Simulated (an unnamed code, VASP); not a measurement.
# CuCl (Nantokite): VASP beside the unnamed code, part 2 of 2

Wanted: the spread between two codes on one cell, functional and k mesh. The structure shown comes from an earlier run, which isn't shown and may have moved the atoms alone.

VASP 6.6.1 and the unnamed code.

So far: Starting point; the unnamed code: elastic constants, PBEsol.

## 3. VASP: elastic constants, PBEsol

Level of this step: PBEsol, no spin polarisation; plane waves and PAW (Cu, Cl) (VASP).

The same cell, functional, mesh and smearing now go to VASP, with its own data sets.

Lines of VASP's logs that name or quote its potential files are left out.

File INCAR:

```
SYSTEM = CuCl
PREC = Accurate
ENCUT = 600
EDIFF = 1E-08
NELM = 120
ISMEAR = -1
SIGMA = 1
LREAL = .FALSE.
ALGO = Normal
GGA = PS
NBANDS = 15
LASPH = .TRUE.
LORBIT = 11
LWAVE = .FALSE.
LCHARG = .FALSE.
ISIF = 3
IBRION = 6
NFREE = 2
POTIM = 0.015
NSW = 1
GGA_COMPAT = .FALSE.
KPAR = 2
```

File POSCAR:

```
CuCl
1.0
    0.0000000000      2.7609341174      2.7609341174
    2.7609341174      0.0000000000      2.7609341174
    2.7609341174      2.7609341174      0.0000000000
Cu Cl
1 1
Direct
    0.0000000000      0.0000000000      0.0000000000
    0.2500000000      0.2500000000      0.2500000000
```

File KPOINTS:

```
Automatic mesh
0
Gamma
10 10 10
0 0 0
```

Potentials, in the order of the species: Cu and Cl (PBE family, release 64).

Started as:

```console
> mpirun -np 2 vasp_std
```

Numbers of over 12 decimals in the logs are rounded to 6 here.

Output:

```text
[banner, memory and clock lines left out]
running    2 mpi-ranks, on    1 nodes
 distrk:  each k-point on    1 cores,    2 groups
 distr:  one band on    1 cores,    1 groups

 POSCAR found type information on POSCAR CuCl
 POSCAR found :  2 types and       2 ions
|                                                                             |
|               ----> ADVICE to this user running VASP <----                  |
|                                                                             |
|     You enforced a specific xc type in the INCAR file but a different       |
|     [... a line on the potential file left out ...]
|     I HOPE YOU KNOW WHAT YOU ARE DOING!                                     |
|                                                                             |

 LDA part: xc-table for (Slater+PW92), standard interpolation
 POSCAR, INCAR and KPOINTS ok, starting setup
 FFT: planning ... GRIDC
 FFT: planning ... GRID_SOFT
 FFT: planning ... GRID
 WAVECAR not read
 entering main loop
       N       E                     dE             d eps       ncg     rms          rms(c)
DAV:   1     0.120465369465E+03    0.12047E+03   -0.92427E+03  1425   0.162E+03
DAV:   2     0.261231478462E+01   -0.11785E+03   -0.10859E+03  1494   0.289E+02
DAV:   3    -0.863236841993E+01   -0.11245E+02   -0.10977E+02  1852   0.905E+01
DAV:   4    -0.893795330762E+01   -0.30558E+00   -0.30519E+00  1620   0.145E+01
DAV:   5    -0.895048920913E+01   -0.12536E-01   -0.12533E-01  2093   0.330E+00    0.176E+01
DAV:   6    -0.932722176869E+01   -0.37673E+00   -0.14849E+01  1431   0.982E+01    0.785E+00
DAV:   7    -0.793043726406E+01    0.13968E+01   -0.46768E+00  1739   0.894E+01    0.244E+00
DAV:   8    -0.795343387100E+01   -0.22997E-01   -0.28273E-01  2098   0.779E+00    0.230E+00
DAV:   9    -0.794090176116E+01    0.12532E-01   -0.30146E-02  1944   0.514E+00    0.241E-01
DAV:  10    -0.794100855764E+01   -0.10680E-03   -0.18611E-03  1677   0.334E-01    0.158E-01
DAV:  11    -0.794099317195E+01    0.15386E-04   -0.19386E-04  1922   0.348E-01    0.295E-02
DAV:  12    -0.794099543852E+01   -0.22666E-05   -0.20535E-05  1689   0.361E-02    0.150E-02
DAV:  13    -0.794099601988E+01   -0.58135E-06   -0.14013E-06  2191   0.202E-02    0.896E-03
DAV:  14    -0.794099555004E+01    0.46984E-06   -0.10242E-06  1802   0.324E-02    0.135E-03
DAV:  15    -0.794099558632E+01   -0.36281E-07   -0.10185E-07  1921   0.235E-03    0.786E-04
DAV:  16    -0.794099560181E+01   -0.15496E-07   -0.10932E-08  1055   0.721E-04    0.462E-04
DAV:  17    -0.794099560529E+01   -0.34790E-08   -0.67650E-09  1020   0.206E-03
   1 F= -.79409956E+01 E0= -.65937771E+01  d E =-.269444E+01
[... from here on, the cycles between the ionic steps are left out ...]
   2 F= -.79405821E+01 E0= -.65742711E+01  d E =-.273262E+01
  10 F= -.79404336E+01 E0= -.65930947E+01  d E =-.269468E+01
  11 F= -.79404355E+01 E0= -.65930993E+01  d E =-.269467E+01
  12 F= -.79404336E+01 E0= -.65930943E+01  d E =-.269468E+01
  13 F= -.79404355E+01 E0= -.65930962E+01  d E =-.269468E+01
  14 F= -.79408026E+01 E0= -.65936232E+01  d E =-.269436E+01
  15 F= -.79408026E+01 E0= -.65936223E+01  d E =-.269436E+01
  16 F= -.79407928E+01 E0= -.65936163E+01  d E =-.269435E+01
 Finite differences progress:
  Degree of freedom:   8/  8
  Displacement:        1/  2
  Total:              15/ 16
 bond charge predicted
       N       E                     dE             d eps       ncg     rms          rms(c)
DAV:   1    -0.793389699000E+01    0.68958E-02   -0.78799E-01  5151   0.495E+00    0.268E-01
DAV:   2    -0.794088206655E+01   -0.69851E-02   -0.72995E-02  7524   0.224E+00    0.776E-02
DAV:   3    -0.794083688460E+01    0.45182E-04   -0.66873E-04  6889   0.192E-01    0.554E-02
DAV:   4    -0.794079285741E+01    0.44027E-04   -0.21687E-04  7779   0.168E-01    0.267E-02
DAV:   5    -0.794079334240E+01   -0.48499E-06   -0.47897E-05  6891   0.126E-01    0.107E-02
DAV:   6    -0.794079277009E+01    0.57231E-06   -0.24935E-06  6492   0.159E-02    0.469E-03
DAV:   7    -0.794079279697E+01   -0.26884E-07   -0.72901E-07  6630   0.645E-03    0.120E-03
DAV:   8    -0.794079278162E+01    0.15352E-07   -0.56939E-08  6505   0.173E-03    0.388E-04
DAV:   9    -0.794079278506E+01   -0.34402E-08   -0.14172E-08  4726   0.100E-03
  17 F= -.79407928E+01 E0= -.65936134E+01  d E =-.269436E+01
 Finite differences progress:
  Degree of freedom:   8/  8
  Displacement:        2/  2
  Total:              16/ 16
```

OUTCAR, selected parts (step 3):

```text
ion  position               nearest neighbor table
   1  0.000  0.000  0.000-   2 2.39   2 2.39   2 2.39   2 2.39
   2  0.250  0.250  0.250-   1 2.39   1 2.39   1 2.39   1 2.39

  LATTYP: Found a face centered cubic cell.
 ALAT       =     5.5218682348

 Subroutine GETGRP returns: Found 24 space group operations
 (whereof 24 operations were pure point group operations)

The static configuration has the point symmetry T_d .

 Found     47 irreducible k-points:

   k-points           NKPTS =     47   k-points in BZ     NKDIM =     47   number of bands    NBANDS=     15

   dimension x,y,z NGX =    32 NGY =   32 NGZ =   32
   dimension x,y,z NGXF=    64 NGYF=   64 NGZF=   64

   ENCUT  =  600.0 eV  44.10 Ry    6.64 a.u.   7.80  7.80  7.80*2*pi/ulx,y,z

   NELECT =      18.0000    total number of electrons

 k-points in reciprocal lattice and weights: Automatic mesh
   0.00000000  0.00000000  0.00000000       0.001
   0.10000000  0.00000000  0.00000000       0.008
   0.20000000  0.00000000  0.00000000       0.008
   0.30000000  0.00000000  0.00000000       0.008
   0.40000000  0.00000000  0.00000000       0.008
   0.50000000  0.00000000  0.00000000       0.004
   0.10000000  0.10000000  0.00000000       0.006
   0.20000000  0.10000000  0.00000000       0.024
   0.30000000  0.10000000  0.00000000       0.024
[...]
-0.30000000  0.40000000  0.20000000       0.024
  -0.30000000  0.50000000  0.20000000       0.012

 average (electrostatic) potential at core
       1 -67.5409       2 -93.6605

 E-fermi :   4.5101

 k-point     1 :       0.0000    0.0000    0.0000
  band No.  band energies     occupation
    ...
      6       0.7827      1.95302
      7       2.3053      1.80135
      8       2.3178      1.79910
      9       2.3301      1.79687
     10       3.3385      1.52687
     11       9.7255      0.01081
     12       9.7257      0.01080
     13       9.7268      0.01079
     14      14.6841      0.00008
     15      14.6847      0.00008

 k-point     2 :       0.1000    0.0000    0.0000
  band No.  band energies     occupation
    ...
      6       0.7782      1.95322
      7       2.0352      1.84473
      8       2.2582      1.80963
      9       2.2720      1.80723
     10       3.7974      1.34196
     11       9.4566      0.01412
     12       9.8483      0.00956
     13       9.8549      0.00950
     14      14.2581      0.00012
     15      14.2584      0.00012

 k-point     3 :       0.2000    0.0000    0.0000
  band No.  band energies     occupation
    ...
      6       0.7743      1.95340
      7       1.6049      1.89620
      8       2.1341      1.82996
      9       2.1407      1.82893
     10       4.6087      0.95074
     11       9.0369      0.02140
     12      10.0950      0.00748
     13      10.1194      0.00730
     14      13.8344      0.00018
     15      13.8429      0.00018

  Total        0.0453449      0.0461135      0.0461135      0.0000000      0.0410590      0.0000000
  in kB        1.7260014      1.7552559      1.7552559      0.0000000      1.5628620      0.0000000
  external PRESSURE =       1.7455044 kB  Pullay stress =       0.0000000 kB

  energy-cutoff  :      600.00
  volume of cell :       42.09
      direct lattice vectors                 reciprocal lattice vectors
     0.000000000  2.760934117  2.760934117    -0.181098128  0.181098128  0.181098128
     2.760934117  0.000000000  2.760934117     0.181098128 -0.181098128  0.181098128
     2.760934117  2.760934117  0.000000000     0.181098128  0.181098128 -0.181098128

 POSITION                                       TOTAL-FORCE (eV/Angst)
 -----------------------------------------------------------------------------------
      0.00000      0.00000      0.00000        -0.026872     -0.000000     -0.000000
      1.36547      1.38047      1.38047         0.026872      0.000000      0.000000
 -----------------------------------------------------------------------------------
    total drift:                                0.000064     -0.000000     -0.000000

  FREE ENERGIE OF THE ION-ELECTRON SYSTEM (eV)
  ---------------------------------------------------
  free  energy   TOTEN  =        -7.9407927851 eV

  energy  without entropy=       -5.2464339367  energy(sigma->0) =       -6.59361336

  SYMMETRIZED ELASTIC MODULI (kBar)
 Direction    XX          YY          ZZ          XY          YZ          ZX
 --------------------------------------------------------------------------------
 XX         373.3912    322.6650    322.6650      0.0000     -0.0000      0.0000
 YY         322.6650    373.3912    322.6650      0.0000      0.0000      0.0000
 ZZ         322.6650    322.6650    373.3912      0.0000     -0.0000      0.0000
 XY           0.0000      0.0000      0.0000    191.2286      0.0000      0.0000
 YZ          -0.0000      0.0000     -0.0000      0.0000    191.2286      0.0000
 ZX           0.0000      0.0000      0.0000      0.0000      0.0000    191.2286
 --------------------------------------------------------------------------------

 Eigenvectors and eigenvalues of the dynamical matrix
 ----------------------------------------------------

   1 f  =    4.376623 THz    27.499131 2PiTHz  145.988414 cm-1    18.100248 meV
             X         Y         Z           dx          dy          dz
      0.000000  0.000000  0.000000    -0.422135   -0.420508    0.000000
      1.380467  1.380467  1.380467     0.568976    0.566782    0.000000

   2 f  =    4.376623 THz    27.499131 2PiTHz  145.988414 cm-1    18.100248 meV
             X         Y         Z           dx          dy          dz
      0.000000  0.000000  0.000000     0.000000    0.000000   -0.595840
      1.380467  1.380467  1.380467     0.000000    0.000000    0.803103

   3 f  =    4.376623 THz    27.499131 2PiTHz  145.988414 cm-1    18.100248 meV
             X         Y         Z           dx          dy          dz
      0.000000  0.000000  0.000000    -0.420508    0.422135    0.000000
      1.380467  1.380467  1.380467     0.566782   -0.568976    0.000000

   4 f/i=    0.014116 THz     0.088691 2PiTHz    0.470846 cm-1     0.058377 meV
             X         Y         Z           dx          dy          dz
      0.000000  0.000000  0.000000     0.751049    0.284429    0.000000
      1.380467  1.380467  1.380467     0.557220    0.211024    0.000000

   5 f/i=    0.014116 THz     0.088691 2PiTHz    0.470846 cm-1     0.058377 meV
             X         Y         Z           dx          dy          dz
      0.000000  0.000000  0.000000     0.000000    0.000000    0.803103
      1.380467  1.380467  1.380467     0.000000    0.000000    0.595840

   6 f/i=    0.014116 THz     0.088691 2PiTHz    0.470846 cm-1     0.058377 meV
             X         Y         Z           dx          dy          dz
      0.000000  0.000000  0.000000    -0.284429    0.751049    0.000000
      1.380467  1.380467  1.380467    -0.211024    0.557220    0.000000

 ELASTIC MODULI CONTR FROM IONIC RELAXATION (kBar)
 Direction    XX          YY          ZZ          XY          YZ          ZX
 --------------------------------------------------------------------------------
 XX          -0.0000     -0.0000     -0.0000      0.0000      0.0000     -0.0000
 YY          -0.0000     -0.0000     -0.0000      0.0000      0.0000      0.0000
 ZZ          -0.0000     -0.0000     -0.0000      0.0000      0.0000     -0.0000
 XY           0.0000      0.0000      0.0000   -159.7528      0.0000     -0.0000
 YZ           0.0000      0.0000      0.0000      0.0000   -159.7528     -0.0000
 ZX          -0.0000      0.0000     -0.0000     -0.0000     -0.0000   -159.7528
 --------------------------------------------------------------------------------

 TOTAL ELASTIC MODULI (kBar)
 Direction    XX          YY          ZZ          XY          YZ          ZX
 --------------------------------------------------------------------------------
 XX         373.3912    322.6650    322.6650      0.0000     -0.0000     -0.0000
 YY         322.6650    373.3912    322.6650      0.0000      0.0000      0.0000
 ZZ         322.6650    322.6650    373.3912      0.0000      0.0000     -0.0000
 XY           0.0000      0.0000      0.0000     31.4758      0.0000     -0.0000
 YZ          -0.0000      0.0000      0.0000      0.0000     31.4758     -0.0000
 ZX          -0.0000      0.0000     -0.0000     -0.0000     -0.0000     31.4758
 --------------------------------------------------------------------------------

 total charge
# of ion       s       p       d       tot
------------------------------------------
    1        0.347   0.243   9.188   9.778
    2        1.599   3.436   0.000   5.035
--------------------------------------------------
tot          1.946   3.678   9.188  14.813

[... 3 further parts left out ...]
```

CONTCAR:

```
CuCl
   1.00000000000000
     0.0000000000000000    2.7609341174000002    2.7609341174000002
     2.7609341174000002    0.0000000000000000    2.7609341174000002
     2.7609341174000002    2.7609341174000002    0.0000000000000000
  Cu              Cl
     1     1
Direct
     0.0000000000000000    0.0000000000000000    0.0000000000000000
     0.2527164719189544    0.2472835280810457    0.2472835280810458
```

This run has no spin polarisation, so a moment on Cu, if there is one, isn't seen.

Levels, forces or a CONTCAR printed for this step are those of its last displaced cell, not of the structure at rest.

## 4. Side by side

Known differences besides the potentials themselves: the data sets hold 26 valence electrons in the unnamed code (on its default PAW (the set named soft_2) files) and 18 in VASP; the cutoff is 420 eV in the unnamed code and 600 eV in VASP; the unnamed code makes its cores anew for this functional, VASP keeps those of its PBE data sets; VASP takes each elastic constant from one size of strain, the unnamed code from those that its log lists. Total energies have different zeros and are not compared.

The two programs side by side:

```
 quantity  unnamed  VASP  difference
C11 (GPa)    37.3  37.3     -0.20 %
C22 (GPa)    37.3  37.3     -0.20 %
C33 (GPa)    37.3  37.3     -0.20 %
C12 (GPa)    31.7  32.3     -1.74 %
C13 (GPa)    31.7  32.3     -1.74 %
C23 (GPa)    31.7  32.3     -1.74 %
C44 (GPa)     3.7   3.1    +16.54 %
C55 (GPa)     3.7   3.1    +16.54 %
C66 (GPa)     3.7   3.1    +16.54 %
```

Our record labels this cell a metal in the unnamed code alone; each run is judged by its own test, so with a small gap or wide smearing the label says little about the levels.

## 5. What came out

```json
{
  "difference in C44 (elastic constants, PBEsol)": "17 %"
}
```

What this shows: The difference in C44 is 17 % (elastic constants, PBEsol), beyond the 5 % picked in this series as the mark of a large difference. The data sets hold unlike numbers of valence electrons (26 in the unnamed code and 18 in VASP), so part of the differences may come from the potentials. Such differences can come from data sets, numerical settings and the points named under the comparisons, not from the functional's error against experiment.

[Lines on the potential files, build, host, timing and source positions are cut from VASP's logs without a mark.]

[Logs are printed without paths, hosts, clocks, repeated set-up lines and the standing remarks that a program may print on its own settings, such as how far it seeks lower states.]

[Hosts, paths, dates, database ids (printed as entryN), source tags and the programs' standing remarks are cut or masked in the printed files.]

[VASP runs that did not converge can be left out without a line of their own.]
